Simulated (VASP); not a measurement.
# VCo (Pm-3m) in VASP: notebook

Runs on VCo. Level: PBEsol+D3(BJ). Tasks: single point.

All numbers are computed with VASP 6.6.1; they aren't measurements. Logs are shortened: lines on timing, memory, paths and dates and some standing lists are left out, and cuts for length are marked.

**1. The cell of the first run**

The structure is cubic, space group Pm-3m (No. 221). The conventional cell has a = 2.890 Å, b = 2.890 Å, c = 2.890 Å, α = 90.00°, β = 90.00°, γ = 90.00°. Within 3.3 Å of V (site symmetry m-3m) lie 8 Co at 2.50 Å and 6 V at 2.89 Å. Co (site symmetry m-3m) has 8 V at 2.50 Å and 6 Co at 2.89 Å within 3.3 Å.

**2. Single point, PBEsol+D3(BJ), collinear spin, zero start**

The input, INCAR:

```
SYSTEM = VCo
PREC = Accurate ; ENCUT = 520
EDIFF = 1E-6 ; ISMEAR = -1
SIGMA = 0.1 ; LREAL = .False.
LASPH = .True. ; NELM = 150
ALGO = Normal ; ISIF = 2
LWAVE = .False. ; LCHARG = .False.
ISPIN = 2 ; MAGMOM = 0 0
LORBIT = 11 ; NUPDOWN = 0.0
LMAXMIX = 4 ; GGA = PS
IVDW = 12 ; NBANDS = 22
```

The input, KPOINTS:

```
Automatic mesh
0
Gamma
  10 10 10
  0 0 0
```

The input, POSCAR:

```
VCo
1.0
    2.8904280000      0.0000000000      0.0000000000
    0.0000000000      2.8904280000      0.0000000000
    0.0000000000      0.0000000000      2.8904280000
V Co
1 1
Direct
    0.0000000000      0.0000000000      0.0000000000
    0.5000000000      0.5000000000      0.5000000000
```

Potentials or basis: VASP PAW PBE potentials, release 64 (V_sv, Co).

Started as:

```console
cat potpaw_PBE.64/V_sv/POTCAR potpaw_PBE.64/Co/POTCAR > POTCAR
mpirun -np 1 vasp_std > vasp.out
```

OUTCAR:

```text
SYSTEM = VCo
   PREC = Accurate
   ENCUT = 520
   EDIFF = 1E-6
   ISMEAR = -1
   LREAL = .False.
   LASPH = .True.
   NELM = 150
   ISIF = 2
   ISPIN = 2
   LORBIT = 11
   NUPDOWN = 0.0
   GGA = PS
   IVDW = 12
 IVDW          = 12

 ion  position               nearest neighbor table
   1  0.000  0.000  0.000-   2 2.50   2 2.50   2 2.50   2 2.50   2 2.50   2 2.50   2 2.50   2 2.50

   2  0.500  0.500  0.500-   1 2.50   1 2.50   1 2.50   1 2.50   1 2.50   1 2.50   1 2.50   1 2.50

  LATTYP: Found a simple cubic cell.
 ALAT       =     2.8904280000

  Lattice vectors:

 A1 = (   2.8904280000,   0.0000000000,   0.0000000000)
 A2 = (   0.0000000000,   2.8904280000,   0.0000000000)
 A3 = (   0.0000000000,   0.0000000000,   2.8904280000)

Analysis of symmetry for initial positions (statically):
=====================================================================
 Subroutine PRICEL returns:
 Original cell was already a primitive cell.

 Routine SETGRP: Setting up the symmetry group for a
 simple cubic supercell.

 Subroutine GETGRP returns: Found 48 space group operations
 (whereof 48 operations were pure point group operations)
 out of a pool of 48 trial point group operations.

The static configuration has the point symmetry O_h .

Analysis of symmetry for dynamics (positions and initial velocities):
=====================================================================
 Subroutine PRICEL returns:
 Original cell was already a primitive cell.

 Routine SETGRP: Setting up the symmetry group for a
 simple cubic supercell.

 Subroutine GETGRP returns: Found 48 space group operations
 (whereof 48 operations were pure point group operations)
 out of a pool of 48 trial point group operations.

The dynamic configuration has the point symmetry O_h .

Analysis of structural, dynamic, and magnetic symmetry:
=====================================================================
 Subroutine PRICEL returns:
 Original cell was already a primitive cell.

 Routine SETGRP: Setting up the symmetry group for a
 simple cubic supercell.

 Subroutine GETGRP returns: Found 48 space group operations
 (whereof 48 operations were pure point group operations)
 out of a pool of 48 trial point group operations.

The overall configuration has the point symmetry O_h .

 Subroutine INISYM returns: Found 48 space group operations
 (whereof 48 operations are pure point group operations),
 and found     1 'primitive' translations

----------------------------------------------------------------------------------------

                                     Primitive cell

  volume of cell :      24.1483

  direct lattice vectors                    reciprocal lattice vectors
     2.890428000  0.000000000  0.000000000     0.345969524  0.000000000  0.000000000
     0.000000000  2.890428000  0.000000000     0.000000000  0.345969524  0.000000000
     0.000000000  0.000000000  2.890428000     0.000000000  0.000000000  0.345969524

  length of vectors
     2.890428000  2.890428000  2.890428000     0.345969524  0.345969524  0.345969524

  position of ions in fractional coordinates (direct lattice)
     0.000000000  0.000000000  0.000000000
     0.500000000  0.500000000  0.500000000

  ion indices of the primitive-cell ions
   primitive index   ion index
                 1           1
                 2           2

----------------------------------------------------------------------------------------

 KPOINTS: Automatic mesh

Automatic generation of k-mesh.
 Grid dimensions read from file:
 generate k-points for:   10   10   10

 Generating k-lattice:

  Cartesian coordinates                     Fractional coordinates (reciprocal lattice)
     0.034596952  0.000000000  0.000000000     0.100000000  0.000000000  0.000000000
     0.000000000  0.034596952  0.000000000     0.000000000  0.100000000  0.000000000
     0.000000000  0.000000000  0.034596952     0.000000000  0.000000000  0.100000000

  Length of vectors
     0.034596952  0.034596952  0.034596952

  Shift w.r.t. Gamma in fractional coordinates (k-lattice)
     0.000000000  0.000000000  0.000000000

 Subroutine IBZKPT returns following result:
 ===========================================

 Found     56 irreducible k-points:

 Following reciprocal coordinates:
            Coordinates               Weight
  0.000000  0.000000  0.000000      1.000000
  0.100000  0.000000  0.000000      6.000000
  0.200000  0.000000  0.000000      6.000000
  0.300000  0.000000  0.000000      6.000000
  0.400000  0.000000  0.000000      6.000000
  0.500000  0.000000  0.000000      3.000000
[... 16 lines left out ...]
  0.200000  0.100000  0.100000     24.000000
  0.300000  0.100000  0.100000     24.000000
 [... further k-points ...]
   k-points           NKPTS =     56   k-points in BZ     NKDIM =     56   number of bands    NBANDS=     22
   number of dos      NEDOS =    301   number of ions     NIONS =      2
   total plane-waves  NPLWV =  13824
   dimension x,y,z NGX =    24 NGY =   24 NGZ =   24
   dimension x,y,z NGXF=    48 NGYF=   48 NGZF=   48
   ions per type =               1   1
   NGX,Y,Z   is equivalent  to a cutoff of  13.80, 13.80, 13.80 a.u.
   NGXF,Y,Z  is equivalent  to a cutoff of  27.61, 27.61, 27.61 a.u.
 SYSTEM =  VCo
   PREC   = accura    normal or accurate (medium, high low for compatibility)
   ISTART =      0    job   : 0-new  1-cont  2-samecut
   ICHARG =      2    charge: 1-file 2-atom 10-const
   ISPIN  =      2    spin polarized calculation?
   LNONCOLLINEAR =      F non collinear calculations
   LSORBIT =      F    spin-orbit coupling
   LASPH  =      T    aspherical Exc in radial PAW
   ENCUT  =  520.0 eV  38.22 Ry    6.18 a.u.   5.37  5.37  5.37*2*pi/ulx,y,z
   NELM   =    150;   NELMIN=  2; NELMDL= -5     # of ELM steps
   EDIFF  = 0.1E-05   stopping-criterion for ELM
   LREAL  =      F    real-space projection
   EDIFFG = 0.1E-04   stopping-criterion for IOM
   NSW    =      0    number of steps for IOM
   IBRION =     -1    ionic relax: 0-MD 1-quasi-New 2-CG
   NFREE  =      0    steps in history (QN), initial steepest desc. (CG)
   ISIF   =      2    stress and relaxation
   ISYM   =      2    0-nonsym 1-usesym 2-fastsym
   POTIM  = 0.5000    time-step for ionic-motion
   TEBEG  =    0.0;   TEEND  =   0.0 temperature during run
   PSTRESS=    0.0 pullay stress
   NELECT =      22.0000    total number of electrons
   NUPDOWN=       0.0000    fix difference up-down
   EMIN   =  10.00;   EMAX   =-10.00  energy-range for DOS
   EFERMI =   0.00;   METHOD = LEGACY
   ISMEAR =    -1;   SIGMA  =   0.10  broadening in eV -4-tet -1-fermi 0-gaus
   EFERMI_NEDOS =   21; number of points for ismear=-14 and -15
   IALGO  =     38    algorithm
   IMIX   =      4    mixing-type and parameters
     AMIX     =   0.40;   BMIX     =  1.00
     AMIX_MAG =   1.60;   BMIX_MAG =  1.00
  volume/ion in A,a.u.               =      12.07        81.48
  Fermi-wavevector in a.u.,A,eV,Ry     =   1.587036  2.999064 34.268786  2.518685
  Thomas-Fermi vector in A             =   2.686256
   LORBIT       =     11    0 simple, 1 ext, 2 COOP (PROOUT), +10 PAW based schemes
   GGA     = PS    functional components
   LHFCALC =     F    Hartree Fock is set to
   AEXX    =    0.0000 exact exchange contribution
   IVDW    =    12    specifies the selected vdW correction
   LEPSILON=     F    determine dielectric tensor
   LRPA    =     F    only Hartree local field effects (RPA)
 spin polarized calculation
  energy-cutoff  :      520.00
  volume of cell :       24.15
 maximum number of plane-waves:       672
 NGX is ok and might be reduce to    24
   NGX = 11   NGY = 11   NGZ = 11

 number of electron      22.0000004 magnetization      -0.0000000

 number of electron      22.0000004 magnetization       0.0000000

 Free energy of the ion-electron system (eV)
  ---------------------------------------------------
  ext. energy  EPLUGINS =         0.00000000
  ---------------------------------------------------
  free energy    TOTEN  =       -17.44305788 eV

  energy without entropy =      -17.28872818  energy(sigma->0) =      -17.36589303

 E-fermi :  10.3489     XC(G=0): -13.3446

 val. band max:       10.3284861930   @ k =   0.4000   0.4000   0.1000
 cond. band min:      10.3532825735   @ k =   0.5000   0.1000   0.1000
 fundamental gap:      0.0247963805
 Fermi energy:        10.3489085219

 spin component 1

 k-point     1 :       0.0000    0.0000    0.0000
  band No.  band energies     occupation
      1     -53.9815      1.00000
      2     -27.8012      1.00000
      3     -27.8012      1.00000
      4     -27.8012      1.00000
      5       2.1585      1.00000
      6       6.1574      1.00000
[... 14 lines left out ...]
     21      31.1373      0.00000
     22      32.6981      0.00000

 k-point     2 :       0.1000    0.0000    0.0000
  band No.  band energies     occupation
      1     -53.9790      1.00000
      2     -27.8250      1.00000
      3     -27.7996      1.00000
      4     -27.7996      1.00000
      5       2.3661      1.00000
      6       6.2527      1.00000
[... 14 lines left out ...]
     21      31.7846      0.00000
     22      32.0026      0.00000

 k-point     3 :       0.2000    0.0000    0.0000
  band No.  band energies     occupation
      1     -53.9725      1.00000
      2     -27.8869      1.00000
      3     -27.7952      1.00000
      4     -27.7952      1.00000
      5       2.9675      1.00000
      6       6.4890      1.00000
[... 14 lines left out ...]
     21      30.7880      0.00000
     22      32.4955      0.00000
[... 476 lines left out ...]
 k-point    23 :       0.2000    0.1000    0.1000
  band No.  band energies     occupation
      1     -53.9678      1.00000
      2     -27.8825      1.00000
      3     -27.8173      1.00000
      4     -27.8153      1.00000
      5       3.3444      1.00000
      6       6.6820      1.00000
[... 14 lines left out ...]
     21      29.8161      0.00000
     22      30.6505      0.00000

 k-point    24 :       0.3000    0.1000    0.1000
  band No.  band energies     occupation
      1     -53.9598      1.00000
      2     -27.9571      1.00000
      3     -27.8108      1.00000
      4     -27.8098      1.00000
      5       4.2199      1.00000
      6       6.8966      1.00000
[... 14 lines left out ...]
     21      29.0666      0.00000
     22      29.5560      0.00000

 [... further k-points ...]

 spin component 2

 k-point     1 :       0.0000    0.0000    0.0000
  band No.  band energies     occupation
      1     -53.9815      1.00000
      2     -27.8012      1.00000
      3     -27.8012      1.00000
      4     -27.8012      1.00000
      5       2.1585      1.00000
      6       6.1574      1.00000
[... 14 lines left out ...]
     21      31.1373      0.00000
     22      32.6981      0.00000

 k-point     2 :       0.1000    0.0000    0.0000
  band No.  band energies     occupation
      1     -53.9791      1.00000
      2     -27.8250      1.00000
      3     -27.7996      1.00000
      4     -27.7996      1.00000
      5       2.3661      1.00000
      6       6.2527      1.00000
[... 14 lines left out ...]
     21      31.7846      0.00000
     22      32.0026      0.00000

 k-point     3 :       0.2000    0.0000    0.0000
  band No.  band energies     occupation
      1     -53.9725      1.00000
      2     -27.8869      1.00000
      3     -27.7952      1.00000
      4     -27.7952      1.00000
      5       2.9675      1.00000
      6       6.4890      1.00000
[... 14 lines left out ...]
     21      30.7880      0.00000
     22      32.4955      0.00000
[... 476 lines left out ...]
 k-point    23 :       0.2000    0.1000    0.1000
  band No.  band energies     occupation
      1     -53.9678      1.00000
      2     -27.8825      1.00000
      3     -27.8173      1.00000
      4     -27.8153      1.00000
      5       3.3444      1.00000
      6       6.6820      1.00000
[... 14 lines left out ...]
     21      29.8161      0.00000
     22      30.6505      0.00000

 k-point    24 :       0.3000    0.1000    0.1000
  band No.  band energies     occupation
      1     -53.9598      1.00000
      2     -27.9571      1.00000
      3     -27.8108      1.00000
      4     -27.8098      1.00000
      5       4.2199      1.00000
      6       6.8966      1.00000
[... 14 lines left out ...]
     21      29.0666      0.00000
     22      29.5560      0.00000

 [... further k-points ...]

------------------------ aborting loop because EDIFF is reached ----------------------------------------

 Edisp (eV)   -1.03710

 E8    (eV) :    -0.7049

  FORCE on cell =-STRESS in cart. coord.  units (eV):
  Direction    XX          YY          ZZ          XY          YZ          ZX
  --------------------------------------------------------------------------------------
  -------------------------------------------------------------------------------------
  Total      -2.67055    -2.67055    -2.67055    -0.00000     0.00000    -0.00000
  in kB    -177.18381  -177.18381  -177.18381    -0.00000     0.00000    -0.00000
  external pressure =     -177.18 kB  Pullay stress =        0.00 kB

 VOLUME and BASIS-vectors are now :
 -----------------------------------------------------------------------------
  energy-cutoff  :      520.00
  volume of cell :       24.15
      direct lattice vectors                 reciprocal lattice vectors
     2.890428000  0.000000000  0.000000000     0.345969524  0.000000000  0.000000000
     0.000000000  2.890428000  0.000000000     0.000000000  0.345969524  0.000000000
     0.000000000  0.000000000  2.890428000     0.000000000  0.000000000  0.345969524

 POSITION                                       TOTAL-FORCE (eV/Angst)
 -----------------------------------------------------------------------------------
      0.00000      0.00000      0.00000         0.000000      0.000000      0.000000
      1.44521      1.44521      1.44521         0.000000      0.000000      0.000000
 -----------------------------------------------------------------------------------
    total drift:                                0.000000      0.000000     -0.000000

  FREE ENERGIE OF THE ION-ELECTRON SYSTEM (eV)
  ---------------------------------------------------
  free  energy   TOTEN  =       -18.4801580888 eV

  energy  without entropy=      -18.3258283846  energy(sigma->0) =      -18.40299324

 total charge

# of ion       s       p       d       tot
------------------------------------------
    1        2.325   6.246   2.985  11.556
    2        0.530   0.514   7.333   8.377
--------------------------------------------------
tot          2.855   6.759  10.319  19.933

 magnetization (x)

# of ion       s       p       d       tot
------------------------------------------
    1        0.000  -0.000  -0.000  -0.000
    2       -0.000  -0.000   0.000   0.000
--------------------------------------------------
tot          0.000  -0.000   0.000  -0.000
```

Run time: 70 s. Hardware: 1 thread of AMD EPYC 7R43 (Zen 3), shared host; peak memory 0.16 GiB.

Results:

```
Free energy                                           : -18.4802 eV
Pressure                                              : -17.7 GPa
Net moment                                            : 0.00 μB per cell
Valence electrons inside the program's atomic spheres : V 11.56; Co 8.38
Dispersion energy per atom                            : -0.519 eV
```

Caveat: three body term missing; the cell stands under tension; the PAW data sets were made with another functional, which shifts forces and pressure a little; the total moment is fixed, so each spin has its own Fermi level.

[end of part 1 of 3]
